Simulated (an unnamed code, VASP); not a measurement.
# HfPbO3 in two plane-wave programs

One calculation is typed for both programs; each brings its own data sets. How far apart do they land? Of the first pair: The two relaxations start from unlike cells of this crystal (the structure described is the unnamed code's start), so only their ends are compared.

Method: plane waves, with VASP 6.6.1 beside it; LDA and r2SCAN, in the unnamed code.

### Step 1. Set-up

Symmetry: Pm-3m, No. 221, cubic system. Conventional cell: a = 4.119 Å, b = 4.119 Å, c = 4.119 Å, α = 90.00°, β = 90.00°, γ = 90.00°. Nearest to Hf lie 6 O at 2.06 Å. Nearest to Pb lie 12 O at 2.91 Å. Nearest to O lie 2 Hf at 2.06 Å. Farther neighbours and most contacts between anions are not listed.

As a file:

```xyz
5
Lattice="4.1193 0.0000 0.0000 0.0000 4.1193 0.0000 0.0000 0.0000 4.1193" Properties=species:S:1:pos:R:3 pbc="T T T"
Hf    2.0596    2.0596    2.0596
Pb    4.1193    4.1193    4.1193
O     4.1193    2.0596    2.0596
O     2.0596    4.1193    2.0596
O     2.0596    2.0596    4.1193
```

### Step 2. VASP: relaxation of cell and atoms, LDA

The relaxed volume is the usual yardstick between codes: in a stiff, nearly cubic crystal its relative difference is about their pressure difference at one cell divided by the bulk modulus.

Lines of VASP's logs that name or quote its potential files are left out.

Input file INCAR:

```
SYSTEM = HfPbO3
PREC = Accurate
ENCUT = 600
EDIFF = 1E-07
NELM = 120
ISMEAR = 0
SIGMA = 0.01
LREAL = .FALSE.
ALGO = Normal
GGA = PW92
NBANDS = 27
LASPH = .TRUE.
LORBIT = 11
LWAVE = .FALSE.
LCHARG = .FALSE.
ISIF = 3
IBRION = 2
NSW = 80
EDIFFG = -0.005
GGA_COMPAT = .FALSE.
NELMIN = 4
EFERMI = MIDGAP
KPAR = 2
```

Input file POSCAR:

```
HfPbO3
1.0
    4.0725991277      0.0000000000      0.0000000000
    0.0000000000      4.0725991277      0.0000000000
    0.0000000000      0.0000000000      4.0725991277
Hf Pb O
1 1 3
Direct
    0.4999998786      0.4999998786      0.4999998786
    0.9999998786      0.9999998786      0.9999998786
    0.9999998786      0.4999998786      0.4999998786
    0.4999998786      0.9999998786      0.4999998786
    0.4999998786      0.4999998786      0.9999998786
```

Input file KPOINTS:

```
Automatic mesh
0
Gamma
12 12 12
0 0 0
```

The projector-augmented-wave data sets are Hf_pv, Pb_d and O (LDA family, release 64).

Started as:

```console
> mpirun -np 2 vasp_std
```

Numbers of over 12 decimals in the logs are rounded to 6 here.

The log of the run:

```text
[banner, memory and clock lines left out]
running    2 mpi-ranks, on    1 nodes
 distrk:  each k-point on    1 cores,    2 groups
 distr:  one band on    1 cores,    1 groups

 POSCAR found type information on POSCAR HfPbO
 POSCAR found :  3 types and       5 ions
|                                                                             |
|               ----> ADVICE to this user running VASP <----                  |
|                                                                             |
|     You enforced a specific xc type in the INCAR file but a different       |
|     [... a line on the potential file left out ...]
|     I HOPE YOU KNOW WHAT YOU ARE DOING!                                     |
|                                                                             |

 LDA part: xc-table for (Slater(with rela. corr.)+PW92), standard interpolation
 POSCAR, INCAR and KPOINTS ok, starting setup
 FFT: planning ... GRIDC
 FFT: planning ... GRID_SOFT
 FFT: planning ... GRID
 WAVECAR not read
 entering main loop
       N       E                     dE             d eps       ncg     rms          rms(c)
DAV:   1     0.459685590600E+03    0.45969E+03   -0.23988E+04  4536   0.194E+03
DAV:   2    -0.138741946175E+01   -0.46107E+03   -0.44269E+03  5008   0.504E+02
DAV:   3    -0.510602476113E+02   -0.49673E+02   -0.48588E+02  5593   0.160E+02
DAV:   4    -0.528207895027E+02   -0.17605E+01   -0.17540E+01  5459   0.310E+01
DAV:   5    -0.528718145041E+02   -0.51025E-01   -0.51000E-01  5664   0.536E+00    0.721E+01
DAV:   6    -0.455229983848E+02    0.73488E+01   -0.38722E+01  5644   0.394E+01    0.596E+01
DAV:   7    -0.452581188075E+02    0.26488E+00   -0.28301E+00  4829   0.104E+01    0.337E+01
DAV:   8    -0.451694352395E+02    0.88684E-01   -0.24447E-01  5943   0.620E+00    0.591E+00
DAV:   9    -0.451624681817E+02    0.69671E-02   -0.57985E-02  5709   0.170E+00    0.155E+00
DAV:  10    -0.451619699338E+02    0.49825E-03   -0.36496E-03  5818   0.103E+00    0.217E-01
DAV:  11    -0.451620368553E+02   -0.66921E-04   -0.54717E-04  4920   0.150E-01    0.991E-02
DAV:  12    -0.451620214453E+02    0.15410E-04   -0.74979E-05  5706   0.143E-01    0.189E-02
DAV:  13    -0.451620216805E+02   -0.23525E-06   -0.10662E-05  4995   0.221E-02    0.883E-03
DAV:  14    -0.451620217310E+02   -0.50486E-07   -0.30778E-07  4327   0.522E-03
   1 F= -.45162022E+02 E0= -.45162022E+02  d E =-.451620E+02
 curvature:   0.00 expect dE= 0.000E+00 dE for cont linesearch  0.000E+00
 trial: gam= 0.00000 g(F)=  0.000E+00 g(S)=  0.384E-04 ort = 0.000E+00 (trialstep = 0.100E+01)
 search vector abs. value=  0.384E-04
 bond charge predicted
       N       E                     dE             d eps       ncg     rms          rms(c)
DAV:   1    -0.451623685309E+02   -0.34685E-03   -0.10366E-02  5384   0.129E+00    0.284E-01
DAV:   2    -0.451620637642E+02    0.30477E-03   -0.12464E-03  5554   0.336E-01    0.651E-02
DAV:   3    -0.451620193605E+02    0.44404E-04   -0.11103E-04  5180   0.198E-01    0.468E-02
DAV:   4    -0.451620143420E+02    0.50185E-05   -0.40825E-05  6310   0.826E-02    0.344E-02
DAV:   5    -0.451620149074E+02   -0.56537E-06   -0.30540E-06  5410   0.115E-02    0.444E-02
DAV:   6    -0.451620142644E+02    0.64301E-06   -0.19568E-06  4629   0.206E-02    0.137E-02
DAV:   7    -0.451620141729E+02    0.91452E-07   -0.49790E-07  4875   0.394E-03
   2 F= -.45162014E+02 E0= -.45162014E+02  d E =0.755808E-05
 trial-energy change:    0.000008  1 .order    0.000005   -0.000038    0.000049
 step:   0.4031(harm=  0.4380)  dis= 0.00000  next Energy=   -45.162029 (dE=-0.760E-05)
 bond charge predicted
       N       E                     dE             d eps       ncg     rms          rms(c)
DAV:   1    -0.451621548932E+02   -0.14063E-03   -0.37013E-03  5387   0.775E-01    0.167E-01
DAV:   2    -0.451620472047E+02    0.10769E-03   -0.43692E-04  5586   0.201E-01    0.382E-02
DAV:   3    -0.451620314152E+02    0.15789E-04   -0.39128E-05  5300   0.117E-01    0.274E-02
DAV:   4    -0.451620296261E+02    0.17892E-05   -0.14347E-05  6331   0.490E-02    0.203E-02
DAV:   5    -0.451620298121E+02   -0.18604E-06   -0.10331E-06  4429   0.668E-03    0.257E-02
DAV:   6    -0.451620296027E+02    0.20943E-06   -0.65625E-07  4411   0.120E-02    0.788E-03
DAV:   7    -0.451620295659E+02    0.36759E-07   -0.14721E-07  2437   0.232E-03
   3 F= -.45162030E+02 E0= -.45162030E+02  d E =-.783491E-05
 curvature:  -0.22 expect dE=-0.758E-07 dE for cont linesearch -0.758E-07
 trial: gam= 0.00000 g(F)=  0.142E-48 g(S)=  0.348E-06 ort =-0.365E-05 (trialstep = 0.881E+00)
 search vector abs. value=  0.348E-06
 reached required accuracy - stopping structural energy minimisation
```

Parts of OUTCAR (step 2):

```text
ion  position               nearest neighbor table
   1  0.500  0.500  0.500-   3 2.04   4 2.04   5 2.04   5 2.04   4 2.04   3 2.04   2 3.53   2 3.53
                             2 3.53   2 3.53   2 3.53   2 3.53   2 3.53   2 3.53
   2  1.000  1.000  1.000-   3 2.88   4 2.88   5 2.88   3 2.88   4 2.88   3 2.88   5 2.88   3 2.88
                             4 2.88   5 2.88   4 2.88   5 2.88   1 3.53   1 3.53   1 3.53   1 3.53
   3  1.000  0.500  0.500-   1 2.04   1 2.04   2 2.88   2 2.88   2 2.88   2 2.88
   4  0.500  1.000  0.500-   1 2.04   1 2.04   2 2.88   2 2.88   2 2.88   2 2.88
   5  0.500  0.500  1.000-   1 2.04   1 2.04   2 2.88   2 2.88   2 2.88   2 2.88

  LATTYP: Found a simple cubic cell.
 ALAT       =     4.0725991277

 Subroutine GETGRP returns: Found 48 space group operations
 (whereof 48 operations were pure point group operations)

The static configuration has the point symmetry O_h .

 Found     84 irreducible k-points:

   k-points           NKPTS =     84   k-points in BZ     NKDIM =     84   number of bands    NBANDS=     27

   dimension x,y,z NGX =    36 NGY =   36 NGZ =   36
   dimension x,y,z NGXF=    72 NGYF=   72 NGZF=   72

   ENCUT  =  600.0 eV  44.10 Ry    6.64 a.u.   8.13  8.13  8.13*2*pi/ulx,y,z

   NELECT =      42.0000    total number of electrons

 k-points in reciprocal lattice and weights: Automatic mesh
   0.00000000  0.00000000  0.00000000       0.001
   0.08333333  0.00000000  0.00000000       0.003
   0.16666667  0.00000000  0.00000000       0.003
   0.25000000  0.00000000  0.00000000       0.003
   0.33333333  0.00000000  0.00000000       0.003
   0.41666667  0.00000000  0.00000000       0.003
   0.50000000  0.00000000  0.00000000       0.002
   0.08333333  0.08333333  0.00000000       0.007
   0.16666667  0.08333333  0.00000000       0.014
[...]
0.50000000  0.50000000  0.41666667       0.003
   0.50000000  0.50000000  0.50000000       0.001

 average (electrostatic) potential at core
       1 -35.8560       2 -91.7778       3 -69.9770       4 -69.9770       5 -69.9770

 E-fermi :   5.5441

 k-point     1 :       0.0000    0.0000    0.0000
  band No.  band energies     occupation
    ...
     17       3.1555      2.00000
     18       3.1555      2.00000
     19       3.8578      2.00000
     20       3.8578      2.00000
     21       3.8578      2.00000
     22       8.4411      0.00000
     23       8.4411      0.00000
     24       8.4411      0.00000
     25      11.0667      0.00000
     26      11.0667      0.00000
    ...

 k-point     2 :       0.0833    0.0000    0.0000
  band No.  band energies     occupation
    ...
     17       3.1027      2.00000
     18       3.1379      2.00000
     19       3.6440      2.00000
     20       3.8379      2.00000
     21       3.8379      2.00000
     22       8.4443      0.00000
     23       8.5984      0.00000
     24       8.5985      0.00000
     25      10.6081      0.00000
     26      11.0308      0.00000
    ...

 k-point     3 :       0.1667    0.0000    0.0000
  band No.  band energies     occupation
    ...
     17       2.9593      2.00000
     18       3.0901      2.00000
     19       3.2427      2.00000
     20       3.8055      2.00000
     21       3.8055      2.00000
     22       8.4533      0.00000
     23       8.9969      0.00000
     24       8.9969      0.00000
     25       9.6909      0.00000
     26      10.9580      0.00000
    ...

  Total       -0.0034658     -0.0034658     -0.0034658      0.0000000      0.0000000     -0.0000000
  in kB       -0.0821710     -0.0821710     -0.0821710      0.0000000      0.0000000     -0.0000000
  external PRESSURE =      -0.0821710 kB  Pullay stress =       0.0000000 kB

  energy-cutoff  :      600.00
  volume of cell :       67.58
      direct lattice vectors                 reciprocal lattice vectors
     4.073175976 -0.000000000  0.000000000     0.245508666  0.000000000  0.000000000
    -0.000000000  4.073175976  0.000000000     0.000000000  0.245508666  0.000000000
    -0.000000000 -0.000000000  4.073175976    -0.000000000 -0.000000000  0.245508666

 POSITION                                       TOTAL-FORCE (eV/Angst)
 -----------------------------------------------------------------------------------
      2.03659      2.03659      2.03659         0.000000      0.000000      0.000000
      4.07318      4.07318      4.07318         0.000000      0.000000      0.000000
      4.07318      2.03659      2.03659        -0.000000     -0.000000      0.000000
      2.03659      4.07318      2.03659        -0.000000     -0.000000      0.000000
      2.03659      2.03659      4.07318        -0.000000     -0.000000      0.000000
 -----------------------------------------------------------------------------------
    total drift:                                0.002182      0.002182      0.002182

  FREE ENERGIE OF THE ION-ELECTRON SYSTEM (eV)
  ---------------------------------------------------
  free  energy   TOTEN  =       -45.1620295659 eV

  energy  without entropy=      -45.1620295659  energy(sigma->0) =      -45.16202957

 reached required accuracy - stopping structural energy minimisation

 total charge
# of ion       s       p       d       tot
------------------------------------------
    1        0.366   6.839   1.641   8.846
    2        1.522   0.347   9.848  11.716
    3        1.555   3.473   0.000   5.029
    4        1.555   3.473   0.000   5.029
    5        1.555   3.473   0.000   5.029
--------------------------------------------------
tot          6.554  17.606  11.489  35.649

[... 3 further parts left out ...]
```

Harder data sets than Hf_pv exist (the GW ones), and pressures, volumes and forces can shift noticeably with them. The run keeps the 48 symmetry operations of its start, so it cannot find a distortion of lower symmetry.

[end of part 1 of 2]

[Lines on the potential files, build, host, timing and source positions are cut from VASP's logs without a mark.]

[Logs are printed without paths, hosts, clocks, repeated set-up lines and the standing remarks that a program may print on its own settings, such as how far it seeks lower states.]

[Hosts, paths, dates, database ids (printed as entryN), source tags and the programs' standing remarks are cut or masked in the printed files.]

[VASP runs that did not converge can be left out without a line of their own.]
